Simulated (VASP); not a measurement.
# LuSi2 (P6/mmm) in VASP: a series of runs

LuSi2 is run at these levels: PBEsol; tasks: single point.

Program: VASP 6.6.1. These are calculated values, not measurements. Logs are shortened: lines on timing, memory, paths and dates and some standing lists are left out, and cuts for length are marked.

### 1 The cell of the first run

Symmetry: P6/mmm, No. 191, hexagonal system. The conventional cell has a = 3.675 Å, b = 3.675 Å, c = 4.050 Å, α = 90.00°, β = 90.00°, γ = 120.00°. Lu (site symmetry 6/mmm) has 12 Si at 2.93 Å and 8 Lu at 3.68 to 4.05 Å within 4.1 Å. Si (site symmetry -6m2) has 3 Si at 2.12 Å within 2.8 Å.

### 2 Single point, PBEsol (equal xx and yy strain of -2 %)

Input file INCAR:

```
PREC     = Accurate       # precision mode
ENCUT    = 520            # plane-wave cutoff, eV
EDIFF    = 1E-7           # SCF threshold, eV
ISMEAR   = -1             # smearing method
SIGMA    = 0.05           # smearing width, eV
LREAL    = False          # projectors in reciprocal space
LASPH    = True           # aspherical terms in the spheres
NELM     = 60             # most SCF steps
ALGO     = Normal         # electronic algorithm
ISIF     = 2              # what is computed and relaxed
LWAVE    = False          # write WAVECAR
LCHARG   = True           # write CHGCAR
GGA      = PS             # functional
LELF     = True           # ELF
LVHAR    = True         
NBANDS   = 24             # bands
```

Input file KPOINTS:

```
Automatic mesh
0
Gamma
  13 13 10
```

Input file POSCAR:

```
LuSi2
1.0
    3.6750020097      0.0000000000      0.0000000000
   -1.8375010048      3.1826450993      0.0000000000
    0.0000000000      0.0000000000      4.0500000000
Lu Si
1 2
Direct
    0.0000000000      0.0000000000      0.0000000000
    0.3333333333      0.6666666667      0.5000000000
    0.6666666667      0.3333333333      0.5000000000
```

Potentials or basis: VASP PAW PBE potentials, release 64 (Lu, Si).

Launch:

```
$ cat potpaw_PBE.64/Lu/POTCAR potpaw_PBE.64/Si/POTCAR > POTCAR
$ mpirun -np 1 vasp_std > vasp.out
```

OUTCAR:

```text
PREC = Accurate
   ENCUT = 520
   EDIFF = 1E-7
   ISMEAR = -1
   LREAL = False
   LASPH = True
   NELM = 60
   ISIF = 2
   GGA = PS

 ion  position               nearest neighbor table
   1  0.000  0.000  0.000-   2 2.93   3 2.93   2 2.93   3 2.93   2 2.93   2 2.93   3 2.93   3 2.93
                             3 2.93   3 2.93   2 2.93   2 2.93
   2  0.333  0.667  0.500-   3 2.12   3 2.12   3 2.12   1 2.93   1 2.93   1 2.93   1 2.93   1 2.93
                             1 2.93
   3  0.667  0.333  0.500-   2 2.12   2 2.12   2 2.12   1 2.93   1 2.93   1 2.93   1 2.93   1 2.93
                             1 2.93

  LATTYP: Found a hexagonal cell.
 ALAT       =     3.6750020097
 C/A-ratio  =     1.1020402137

  Lattice vectors:

 A1 = (   3.6750020097,   0.0000000000,   0.0000000000)
 A2 = (  -1.8375010048,   3.1826450993,   0.0000000000)
 A3 = (   0.0000000000,   0.0000000000,   4.0500000000)

Analysis of symmetry for initial positions (statically):
=====================================================================
 Subroutine PRICEL returns:
 Original cell was already a primitive cell.

 Routine SETGRP: Setting up the symmetry group for a
 hexagonal supercell.

 Subroutine GETGRP returns: Found 24 space group operations
 (whereof 24 operations were pure point group operations)
 out of a pool of 24 trial point group operations.

The static configuration has the point symmetry D_6h.

Analysis of symmetry for dynamics (positions and initial velocities):
=====================================================================
 Subroutine PRICEL returns:
 Original cell was already a primitive cell.

 Routine SETGRP: Setting up the symmetry group for a
 hexagonal supercell.

 Subroutine GETGRP returns: Found 24 space group operations
 (whereof 24 operations were pure point group operations)
 out of a pool of 24 trial point group operations.

The dynamic configuration has the point symmetry D_6h.

 Subroutine INISYM returns: Found 24 space group operations
 (whereof 24 operations are pure point group operations),
 and found     1 'primitive' translations

----------------------------------------------------------------------------------------

                                     Primitive cell

  volume of cell :      47.3697

[... 80 lines left out ...]
 SYSTEM =  unknown system
   PREC   = accura    normal or accurate (medium, high low for compatibility)
   ISTART =      0    job   : 0-new  1-cont  2-samecut
   ICHARG =      2    charge: 1-file 2-atom 10-const
   ISPIN  =      1    spin polarized calculation?
   LNONCOLLINEAR =      F non collinear calculations
   LSORBIT =      F    spin-orbit coupling
   LASPH  =      T    aspherical Exc in radial PAW
   ENCUT  =  520.0 eV  38.22 Ry    6.18 a.u.   6.83  6.83  7.53*2*pi/ulx,y,z
   NELM   =     60;   NELMIN=  2; NELMDL= -5     # of ELM steps
   EDIFF  = 0.1E-06   stopping-criterion for ELM
   LREAL  =      F    real-space projection
   EDIFFG = 0.1E-05   stopping-criterion for IOM
   NSW    =      0    number of steps for IOM
   IBRION =     -1    ionic relax: 0-MD 1-quasi-New 2-CG
   NFREE  =      0    steps in history (QN), initial steepest desc. (CG)
   ISIF   =      2    stress and relaxation
   ISYM   =      2    0-nonsym 1-usesym 2-fastsym
   POTIM  = 0.5000    time-step for ionic-motion
   TEBEG  =    0.0;   TEEND  =   0.0 temperature during run
   PSTRESS=    0.0 pullay stress
   NELECT =      33.0000    total number of electrons
   NUPDOWN=      -1.0000    fix difference up-down
   EMIN   =  10.00;   EMAX   =-10.00  energy-range for DOS
   EFERMI =   0.00;   METHOD = LEGACY
   ISMEAR =    -1;   SIGMA  =   0.05  broadening in eV -4-tet -1-fermi 0-gaus
   EFERMI_NEDOS =   21; number of points for ismear=-14 and -15
   IALGO  =     38    algorithm
   IMIX   =      4    mixing-type and parameters
     AMIX     =   0.40;   BMIX     =  1.00
     AMIX_MAG =   1.60;   BMIX_MAG =  1.00
  volume/ion in A,a.u.               =      15.79       106.56
  Fermi-wavevector in a.u.,A,eV,Ry     =   1.451262  2.742488 28.656072  2.106162
  Thomas-Fermi vector in A             =   2.568780
   LORBIT       =      0    0 simple, 1 ext, 2 COOP (PROOUT), +10 PAW based schemes
   GGA     = PS    functional components
   LHFCALC =     F    Hartree Fock is set to
   AEXX    =    0.0000 exact exchange contribution
   IVDW    =     0    specifies the selected vdW correction
   LEPSILON=     F    determine dielectric tensor
   LRPA    =     F    only Hartree local field effects (RPA)
 non-spin polarized calculation
  energy-cutoff  :      520.00
  volume of cell :       47.37
 maximum number of plane-waves:      1290
 NGX is ok and might be reduce to    28
   NGX = 13   NGY = 13   NGZ = 15

 number of electron      33.0000007 magnetization

 Free energy of the ion-electron system (eV)
  ---------------------------------------------------
  ext. energy  EPLUGINS =         0.00000000
  ---------------------------------------------------
  free energy    TOTEN  =       -17.07276712 eV

  energy without entropy =      -17.05856981  energy(sigma->0) =      -17.06566847

 E-fermi :   8.1358     XC(G=0): -11.9092

 val. band max:        8.1356733732   @ k =   0.0769   0.0769   0.2000
 cond. band min:       8.1365505874   @ k =   0.2308   0.0769   0.4000
 fundamental gap:      0.0008772142
 Fermi energy:         8.1358055507

 k-point     1 :       0.0000    0.0000    0.0000
  band No.  band energies     occupation
      1     -48.1258      2.00000
      2     -18.9156      2.00000
      3     -18.7400      2.00000
      4     -18.7400      2.00000
      5      -5.8157      2.00000
      6       2.8750      2.00000
[... 637 lines left out ...]
     23      12.1983      0.00000
     24      13.5472      0.00000

 [... further k-points ...]
[... 5 lines left out ...]
  --------------------------------------------------------------------------------------
  -------------------------------------------------------------------------------------
  Total        9.9843648      9.9843648     -0.5965350      0.0000000     -0.0000000      0.0000000
  in kB      337.6993369    337.6993369    -20.1764945      0.0000000     -0.0000000      0.0000000
  external PRESSURE =     218.4073931 kB  Pullay stress =       0.0000000 kB

 VOLUME and BASIS-vectors are now :
 -----------------------------------------------------------------------------
  energy-cutoff  :      520.00
  volume of cell :       47.37
      direct lattice vectors                 reciprocal lattice vectors
     3.675002010  0.000000000  0.000000000     0.272108695  0.157102028  0.000000000
    -1.837501005  3.182645099  0.000000000     0.000000000  0.314204056  0.000000000
     0.000000000  0.000000000  4.050000000     0.000000000  0.000000000  0.246913580

 POSITION                                       TOTAL-FORCE (eV/Angst)
 -----------------------------------------------------------------------------------
      0.00000      0.00000      0.00000        -0.000000      0.000000      0.000000
     -0.00000      2.12176      2.02500        -0.000000     -0.000000      0.000000
      1.83750      1.06088      2.02500         0.000000      0.000000      0.000000
 -----------------------------------------------------------------------------------
    total drift:                               -0.000000      0.000000      0.000000

  FREE ENERGIE OF THE ION-ELECTRON SYSTEM (eV)
  ---------------------------------------------------
  free  energy   TOTEN  =       -17.0727671193 eV

  energy  without entropy=      -17.0585698128  energy(sigma->0) =      -17.06566847
```

stdout:

```text
POSCAR found type information on POSCAR LuSi
 POSCAR found :  2 types and       3 ions
 scaLAPACK will be used
 -----------------------------------------------------------------------------
|                                                                             |
|                                                                             |
|     You enforced a specific xc type in the INCAR file but a different       |
|     I HOPE YOU KNOW WHAT YOU ARE DOING!                                     |
|                                                                             |
 -----------------------------------------------------------------------------

 LDA part: xc-table for (Slater+PW92), standard interpolation
 POSCAR, INCAR and KPOINTS ok, starting setup
 FFT: planning ... GRIDC
 FFT: planning ... GRID_SOFT
 FFT: planning ... GRID
 WAVECAR not read
 entering main loop
```

Run time: 3.1 min. Hardware: 1 thread of AMD EPYC 9755, shared host; peak memory 0.24 GiB.

What came out:

```yaml
Free_energy: -17.0728 eV
Pressure: 21.8 GPa
Band_gap_on_the_k_mesh: zero (an odd number of electrons rules out a gap without spin polarisation)
```

Caveat: the cell differs from its parent crystal (equal xx and yy strain of -2 %); the stress differs along the axes, from -2 to 34 GPa; the PAW data sets were made with another functional, which shifts forces and pressure a little; spin-orbit coupling is left out, which moves the levels of the heavy elements.

### 3 Single point, PBEsol (equal xx and yy strain of -1 %)

Input file INCAR:

```
PREC = Accurate
ENCUT = 520
EDIFF = 1E-7
ISMEAR = -1
SIGMA = 0.05
LREAL = False
LASPH = True
NELM = 60
ALGO = Normal
ISIF = 2
LWAVE = False
LCHARG = False
GGA = PS
NBANDS = 24
```

KPOINTS is that of step 2.

Input file POSCAR:

```
LuSi2
1.0
    3.7125020302      0.0000000000      0.0000000000
   -1.8562510150      3.2151210697      0.0000000000
    0.0000000000      0.0000000000      4.0500000000
Lu Si
1 2
Direct
    0.0000000000      0.0000000000      0.0000000000
    0.3333333333      0.6666666667      0.5000000000
    0.6666666667      0.3333333333      0.5000000000
```

Potentials or basis: VASP PAW PBE potentials, release 64 (Lu, Si).

Launch:

```
$ cat potpaw_PBE.64/Lu/POTCAR potpaw_PBE.64/Si/POTCAR > POTCAR
$ mpirun -np 1 vasp_std > vasp.out
```

Wall time 2.2 min (1 thread of AMD EPYC 9755, shared host); peak memory 0.24 GiB.

It converged, with:

| Quantity | Value |
| --- | --- |
| Free energy | -17.2596 eV |
| Pressure | 17.5 GPa |
| Band gap on the k mesh | zero (an odd number of electrons rules out a gap without spin polarisation) |

Stress tensor (GPa, compression positive):
```
27.88  0.00  0.00
 0.00 27.88  0.00
 0.00  0.00 -3.21
```

Levels at points of the mesh, in eV from the Fermi level:
| k point | band 14 | band 15 | band 16 | band 17 | band 18 | band 19 |
| --- | --- | --- | --- | --- | --- | --- |
| (0.00, 0.00, 0.00) | -3.50 | -3.49 | -2.60 | 0.86 | 1.20 | 1.20 |
| (0.00, 0.00, 0.50) | -2.58 | -2.58 | -1.02 | -1.02 | 0.68 | 0.68 |

Caveat: the cell differs from its parent crystal (equal xx and yy strain of -1 %); the stress differs along the axes, from -3 to 28 GPa; the PAW data sets were made with another functional, which shifts forces and pressure a little; spin-orbit coupling is left out, which moves the levels of the heavy elements.
